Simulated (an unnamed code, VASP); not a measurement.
## Cross-check of ZrSe2 between VASP and the unnamed code

One calculation is typed for both programs; each brings its own data sets and cutoff. How far apart do they land? The cell is taken from a series of VASP runs on this material, whose earlier steps may have relaxed, scaled or displaced it; both programs get it as it stands.

Main program and level: unnamed code; plane waves, with VASP 6.6.1 beside it; band structure at PBE0.

**1. The structure**

It takes space group P-3m1 (No. 164, trigonal). Conventional cell: a = 3.766 Å, b = 3.766 Å, c = 6.150 Å, α = 90.00°, β = 90.00°, γ = 120.00°. Zr has 6 Se at 2.64 Å nearest. Nearest to Se lie 3 Zr at 2.64 Å. Farther neighbours and most contacts between anions are not listed.

**2. The unnamed code: band structure, PBE0**

The unnamed code runs on its default PAW (the set named soft_2) files.

The same path points are solved in both programs, so levels can be compared one by one.

Contents of input.yaml:

```yaml
crystal:
  lattice:
    - [3.7660001426, 0.0, 0.0]
    - [-1.8830000713, 3.2614517942, 0.0]
    - [0.0, 0.0, 6.15]
  atoms:
    - { symbol: Zr, position: [0.0, 0.0, 0.0] }
    - { symbol: Se, position: [0.3333333333, 0.6666666667, 0.24411759] }
    - { symbol: Se, position: [0.6666666667, 0.3333333333, 0.75588241] }
hamiltonian:
  xc: pbe0
  pseudopotentials: { kind: paw }
kpoints:
  mp_grid: { grid: [5, 5, 3] }
  band_path:
    path:
      - [0.0, 0.0, 0.0]
      - [0.44444, 0.0, 0.0]
      - [0.38889, 0.22222, 0.0]
      - [0.18519, 0.18519, 0.0]
      - [0.03704, 0.03704, 0.0]
      - [0.0, 0.0, 0.11111]
      - [0.0, 0.0, 0.5]
      - [0.44444, 0.0, 0.5]
      - [0.5, 0.0, 0.5]
      - [0.38889, 0.22222, 0.5]
      - [0.18519, 0.18519, 0.5]
      - [0.5, 0.0, 0.38889]
      - [0.33333, 0.33333, 0.0]
      - [0.33333, 0.33333, 0.5]
    npoints: 1
scf:
  occupations: { method: gaussian, width: 0.03 }
  n_extra_bands: 7
output:
  forces: true
  stress: true
  eigenvalues: true
```

On the command line:

```bash
$ dft run input.yaml --threads 4 --pin off --max-ram 9216MiB --backend cpu --events-out ev --progress --plain --runs-dir out
```

Numbers of over 12 decimals in the logs are rounded to 6 here.

What it wrote:

```text
Warning: output.stress: scf.convergence.dr2_threshold = 1e-7 eV (the SCF's general default) is looser than the 3e-10 eV advised for a printed stress (1e-10 eV for each atom of the cell: 3). What an SCF threshold leaves in a stress goes as its square root, and in the free energy as the threshold itself, and one threshold admits the most on a small cell: [figures from the program's tests cut] Set scf.convergence.dr2_threshold to 3e-10 eV or tighter. The threshold is an SCF's pass mark: one that does not reach it within its budget of iterations ends unconverged, or closes short of it on a stop that the run arms, and scf.convergence.dr2_threshold's page says what that costs each kind of run
Warning: output.stress: scf.exx.energy_threshold = 1e-6 eV is looser than the 3e-8 eV advised for a stress under a hybrid functional (1e-8 eV for each atom of the cell: 3). Every SCF of the exchange loop can meet its threshold on dr2 while the loop round them stops early: no threshold on dr2 bounds what that leaves in the stress. Set scf.exx.energy_threshold to 3e-8 eV or tighter. The threshold is the loop's pass mark: a loop that does not reach it within its budget of cycles ends unconverged, and scf.exx.energy_threshold's page has the law
scf.n_extra_bands = 7 over 22 filled bands (N_el = 44.0): the run solves 29 bands
Engine: dft, aarch64-unknown-linux-gnu
Pseudopotentials: kind: paw
Pseudopotential: Zr, paw, valence charge 12, recommended cutoff 420 eV (normal), Zr.paw
Pseudopotential: Se, paw, valence charge 16, recommended cutoff 420 eV (normal), Se.paw
Functional definition: PBE0
  parameter a = 0.25
  parameter kappa = 0.804
  parameter beta = 0.066725
  exchange = (1 - a)*pbe_x(kappa = kappa, mu = beta*pi^2/3) + a*exact_x
  correlation = pbe_c(beta = beta)
Crystal: 3 atoms, lattice volume = 75.538 Å³
Basis set: ecut = 420 eV, 1473 PW (Γ), exchange–correlation on 54×54×90 points (8 copies of the dense FFT grid, shifted against one another)
Bands: 29, of which v1, the nominal top of the filled ones, is band 22 counted from 1 (21 counted from 0)
Symmetry: 12 space group operations
Space group: P-3m1 (ITA 164), of the structure as read, at distance tolerance 4.2e-5 Å
k-points: 12 of 75
Non-local potential: Zr, projectors of the file, l = 0: 3, l = 1: 2, l = 2: 2, l = 3: 2
Non-local potential: Se, projectors of the file, l = 0: 2, l = 1: 2, l = 2: 3, l = 3: 1
PAW form: soft (Blöchl's): semilocal exchange-correlation on the pseudo side does not see the compensation charge
PAW frozen core: Zr, regenerated for the run's functional, and the local potential with it (the file was generated under x = pbe(κ = 0.804, μ = 0.219515), c = pbe(β = 0.066725))
PAW frozen core: Se, regenerated for the run's functional, and the local potential with it (the file was generated under x = pbe(κ = 0.804, μ = 0.219515), c = pbe(β = 0.066725))
PAW one-centre angular grid: Zr, 590 points (default); XC on 64 Gauss nodes
PAW one-centre angular grid: Se, 590 points (default); XC on 64 Gauss nodes
Initial density: superposition of atomic densities (neutral atoms: chi_scale 0, normalization atom), corrected by the library's trained network
Initial wavefunctions: pseudopotential atomic-orbital guess
Functional: x = pbe(κ = 0.804, μ = 0.219515), c = pbe(β = 0.066725), warm-up for x = 0.75 pbe(κ = 0.804, μ = 0.219515) + 0.25 exact, c = pbe(β = 0.066725)
SCF iter   1: F=—  HF=-15125.910122 eV  |F-HF|=—  |Δ(HF+E_count)|=         —  Δρ=1.70e-3  dr2=3.06e-3  ethr=1.77e-3  ⟨swp⟩=7.2  Hψ=1352  notcnv=0
preconditioner: auto → none  [insulator: Δε(μ)=0.553 eV  Ē_g=9.259 eV  σ=0.030 eV  W_gap=1.00  n_scr=22 (ndim 8)  ℏωp=17.1 eV  f_vac=0.075  D(μ)=0.00/eV (n_scr^D=0)]
SCF iter   2: F=—  HF=-15125.910474 eV  |F-HF|=—  |Δ(HF+E_count)|=   3.52e-4  Δρ=8.70e-4  dr2=1.17e-3  ethr=6.96e-6  ⟨swp⟩=4.0  Hψ=1003  notcnv=0
SCF iter   3: F=—  HF=-15125.910472 eV  |F-HF|=—  |Δ(HF+E_count)|=   1.42e-6  Δρ=5.06e-4  dr2=5.57e-4  ethr=2.66e-6  ⟨swp⟩=3.1  Hψ=774  notcnv=0
SCF iter   4: F=—  HF=-15125.910450 eV  |F-HF|=—  |Δ(HF+E_count)|=   2.25e-5  Δρ=2.70e-4  dr2=9.43e-5  ethr=1.27e-6  ⟨swp⟩=2.4  Hψ=625  notcnv=0
iter 5 solved again at ethr=6.73e-9 eV; its pass at ethr=2.14e-7 eV (dr2=2.96e-6 eV) is discarded
SCF iter   5: F=-15125.910489 eV  HF=-15125.910487 eV  |F-HF|=2.40e-6  |Δ(HF+E_count)|=   3.69e-5  Δρ=6.50e-5  dr2=2.96e-6  ethr=6.73e-9  ⟨swp⟩=3.4  Hψ=1347  notcnv=0
SCF 1 stopped early in 5 iterations: F = -15125.910489 eV  dr2 = 2.96e-6
  greatest PAW one-centre occupation: 1.000 electrons in one spin orbital (limit 2), on the Se atom at site 2 (counted from 0), in its partial waves of l = 2
Initial density: handed on by an earlier stage of this run
Initial wavefunctions: those handed on with the density
Functional: x = 0.75 pbe(κ = 0.804, μ = 0.219515) + 0.25 exact, c = pbe(β = 0.066725)
Frozen-core exchange: fock
SCF iter   1: F=—  HF=-15131.184846 eV  |F-HF|=—  |Δ(HF+E_count)|=         —  Δρ=8.87e-3  dr2=1.94e-1  ethr=6.72e-8  ⟨swp⟩=10.9  Hψ=2000  notcnv=0
preconditioner: auto → none  [insulator: Δε(μ)=2.074 eV  Ē_g=11.557 eV  σ=0.030 eV  W_gap=1.00  n_scr=22 (ndim 8)  ℏωp=17.1 eV  f_vac=0.077  D(μ)=0.00/eV (n_scr^D=0)]
[...]
SCF iter   5: F=—  HF=-15131.148481 eV  |F-HF|=—  |Δ(HF+E_count)|=   9.10e-9  Δρ=1.38e-6  dr2=7.10e-9  ethr=6.45e-11  ⟨swp⟩=3.1  Hψ=701  notcnv=0  defer=1
SCF iter   6: F=—  HF=-15131.148481 eV  |F-HF|=—  |Δ(HF+E_count)|=   1.10e-8  Δρ=1.69e-6  dr2=6.69e-9  ethr=8.00e-12  ⟨swp⟩=4.2  Hψ=950  notcnv=0  defer=1
SCF iter   7: F=-15131.148481 eV  HF=-15131.148481 eV  |F-HF|=7.86e-10  |Δ(HF+E_count)|=   1.16e-9  Δρ=7.38e-7  dr2=8.71e-10  ethr=8.00e-12  ⟨swp⟩=3.4  Hψ=686  notcnv=0  defer=2
SCF 3 converged in 7 iterations: F = -15131.148481 eV  dr2 = 8.71e-10
  Residual-converged pass: ⟨swp⟩=3.0  Hψ=810  notcnv=0  max |occ|·‖R‖ = 5.0e-7 eV (tolerance 5.1e-7 eV)  dr2=8.46e-10  dr2_onsite=1.27e-10  max |Δocc| = 0.0e0
hybrid outer 2: dexx = +4.180e-6 eV, tail = 8.04e-8 eV, Δε = 1.92e-3 eV (about 7.96e-5 eV left of the loop's levels), ΔF = 1.32e-2 eV/Å (tail 2.35e-3)
Frozen-core exchange: fock
SCF iter   1: F=—  HF=-15131.148481 eV  |F-HF|=—  |Δ(HF+E_count)|=         —  Δρ=1.52e-6  dr2=8.28e-10  ethr=9.14e-10  ⟨swp⟩=6.5  Hψ=793  notcnv=0
SCF iter   2: F=-15131.148481 eV  HF=-15131.148481 eV  |F-HF|=4.13e-10  |Δ(HF+E_count)|=   1.76e-9  Δρ=1.13e-6  dr2=6.50e-10  ethr=1.76e-12  ⟨swp⟩=4.2  Hψ=1091  notcnv=0  defer=1
SCF 4 converged in 2 iterations: F = -15131.148481 eV  dr2 = 6.50e-10
  Residual-converged pass: ⟨swp⟩=2.8  Hψ=625  notcnv=0  max |occ|·‖R‖ = 4.9e-7 eV (tolerance 5.1e-7 eV)  dr2=6.50e-10  dr2_onsite=3.43e-11  max |Δocc| = 0.0e0
hybrid outer 3: dexx = +1.167e-9 eV, tail = 1.41e-9 eV, Δε = 7.32e-5 eV (about 1.99e-5 eV left of the loop's levels), ΔF = 1.28e-4 eV/Å (tail 3.31e-4)
The result ahead of the solve for the band table, with the exchange loop's own table, told since no file at a place of the run's own has it by now; the run can take it back:
hybrid SCF converged: 3 outer / 16 inner (+5 warm-up), last move |dexx| = 1.17e-9 eV, tail = 1.41e-9 eV
Stability not checked: this state was not tested for a lower state beside it, because the functional holds exact exchange (a hybrid, or Hartree-Fock), whose exchange loop this test does not read (fock_operator; see scf.lower_state_search)
Free energy (F): -15131.148481 eV
Frozen-core exchange: fock
Harris-Foulkes:  -15131.148481 eV  (|F-HF|=4.13e-10)
Internal energy: -15131.148481 eV  (E = F + TS)
E sigma→0 (E₀):  -15131.148481 eV
Fermi energy:    9.157180 eV
--- Per-component energies (eV) ---
  E_band       = -1023.620934
  E_kinetic    = 571.477088
  E_local      = -5921.045904  (includes V_loc(G=0)·N_el)
  E_nonlocal   = -1116.855713
  E_hartree    = 2803.786359
  E_xc         = -287.111953
  E_vxc        = -301.368810  (∫ρ·V_xc dr)
  E_exx        = -186.571199  (= α·E_x^exact, valence–valence)
  E_paw        = -6674.839041  (= ΣΔE_a)
  E_vpaw       = 509.743347  (= ΣTr[D̂ρ^β])
  E_aug_tail   = -0.001164  (compensation charges beyond the density's cutoff)
  E_ewald      = -4317.413832
  E_core_change = -2.573121  (= ΣΔE_core)
  E_smearing   = -0.000000  (= −TS)
  E_closure    = 0.000000  (closes the sum)
  Σ components = -15131.148481   (vs F -15131.148481, Δ=-1.82e-12)
--- Forces (eV/Å), atoms counted from 1 ---
  atom   1  Zr     0.00000000     0.00000000    -0.00000000
  atom   2  Se     0.00000000    -0.00000000     0.74525115
  atom   3  Se    -0.00000000     0.00000000    -0.74525115
  max |Σ_I F_I| component: 4.63e-18 eV/Å
--- Stress (GPa, compression-positive) ---
        4.432017      -0.000000       0.000000
        0.000000       4.432017       0.000000
        0.000000       0.000000       5.901557
  P = ⅓ Tr σ = 4.9219 GPa (49.219 kbar)
--- Band table (eV; the first three rows and the last of 12) ---
  k-point 0: bands = [... 18 lower, 4.9089, 8.1920, 8.1920, 8.2216, 10.6991, 10.6991, 11.4963, 14.4408]
  k-point 1: bands = [... 18 lower, 4.9414, 6.6128, 8.0698, 8.0698, 10.6778, 10.6778, 11.8905, 14.7664]
  k-point 2: bands = [... 18 lower, 5.1240, 5.8167, 7.2075, 7.9640, 10.6773, 11.7616, 12.0431, 13.8875]
  k-point 11: bands = [... 18 lower, 5.0475, 5.3684, 5.7844, 6.4348, 11.0384, 12.3872, 12.4987, 14.1320]
NSCF: frozen V_eff on 14 k-points
hybrid SCF converged: 3 outer / 16 inner (+5 warm-up), last move |dexx| = 1.17e-9 eV, tail = 1.41e-9 eV
Stability not checked: this state was not tested for a lower state beside it, because the functional holds exact exchange (a hybrid, or Hartree-Fock), whose exchange loop this test does not read (fock_operator; see scf.lower_state_search)
Free energy (F): -15131.148481 eV
Frozen-core exchange: fock
Harris-Foulkes:  -15131.148481 eV  (|F-HF|=4.13e-10)
Internal energy: -15131.148481 eV  (E = F + TS)
E sigma→0 (E₀):  -15131.148481 eV
Fermi energy:    9.157180 eV
--- Per-component energies (eV) ---
  E_band       = -1023.620934
  E_kinetic    = 571.477088
  E_local      = -5921.045904  (includes V_loc(G=0)·N_el)
  E_nonlocal   = -1116.855713
  E_hartree    = 2803.786359
  E_xc         = -287.111953
  E_vxc        = -301.368810  (∫ρ·V_xc dr)
  E_exx        = -186.571199  (= α·E_x^exact, valence–valence)
  E_paw        = -6674.839041  (= ΣΔE_a)
  E_vpaw       = 509.743347  (= ΣTr[D̂ρ^β])
  E_aug_tail   = -0.001164  (compensation charges beyond the density's cutoff)
  E_ewald      = -4317.413832
  E_core_change = -2.573121  (= ΣΔE_core)
  E_smearing   = -0.000000  (= −TS)
  E_closure    = 0.000000  (closes the sum)
  Σ components = -15131.148481   (vs F -15131.148481, Δ=-1.82e-12)
--- Forces (eV/Å), atoms counted from 1 ---
  atom   1  Zr     0.00000000     0.00000000    -0.00000000
  atom   2  Se     0.00000000    -0.00000000     0.74525115
  atom   3  Se    -0.00000000     0.00000000    -0.74525115
  max |Σ_I F_I| component: 4.63e-18 eV/Å
--- Stress (GPa, compression-positive) ---
        4.432017      -0.000000       0.000000
        0.000000       4.432017       0.000000
        0.000000       0.000000       5.901557
  P = ⅓ Tr σ = 4.9219 GPa (49.219 kbar)
--- Band table (eV; the first three rows and the last of 12) ---
  k-point 0: bands = [... 18 lower, 4.9089, 8.1920, 8.1920, 8.2216, 10.6991, 10.6991, 11.4963, 14.4408, ... 3 higher]
  k-point 1: bands = [... 18 lower, 4.9414, 6.6128, 8.0698, 8.0698, 10.6778, 10.6778, 11.8905, 14.7664, ... 3 higher]
  k-point 2: bands = [... 18 lower, 5.1240, 5.8167, 7.2075, 7.9640, 10.6773, 11.7616, 12.0431, 13.8875, ... 3 higher]
  k-point 11: bands = [... 18 lower, 5.0475, 5.3684, 5.7844, 6.4348, 11.0384, 12.3872, 12.4987, 14.1320, ... 3 higher]
```

Wall time 2.9 min (4 threads of Arm Neoverse N1, shared host); peak memory 1.3 GiB.

In the SCF lines HF is the Harris–Foulkes energy and dr2 the Hartree energy of the density residual, in eV; the loop may stop once dr2 is under the threshold and the program's other checks hold. Hψ counts applications of the Hamiltonian.

(Part 1 of 2 ends here.)

[Lines on the potential files, build, host, timing and source positions are cut from VASP's logs without a mark.]

[Logs are printed without paths, hosts, clocks, repeated set-up lines and the standing remarks that a program may print on its own settings, such as how far it seeks lower states.]

[Hosts, paths, dates, database ids (printed as entryN), source tags and the programs' standing remarks are cut or masked in the printed files.]
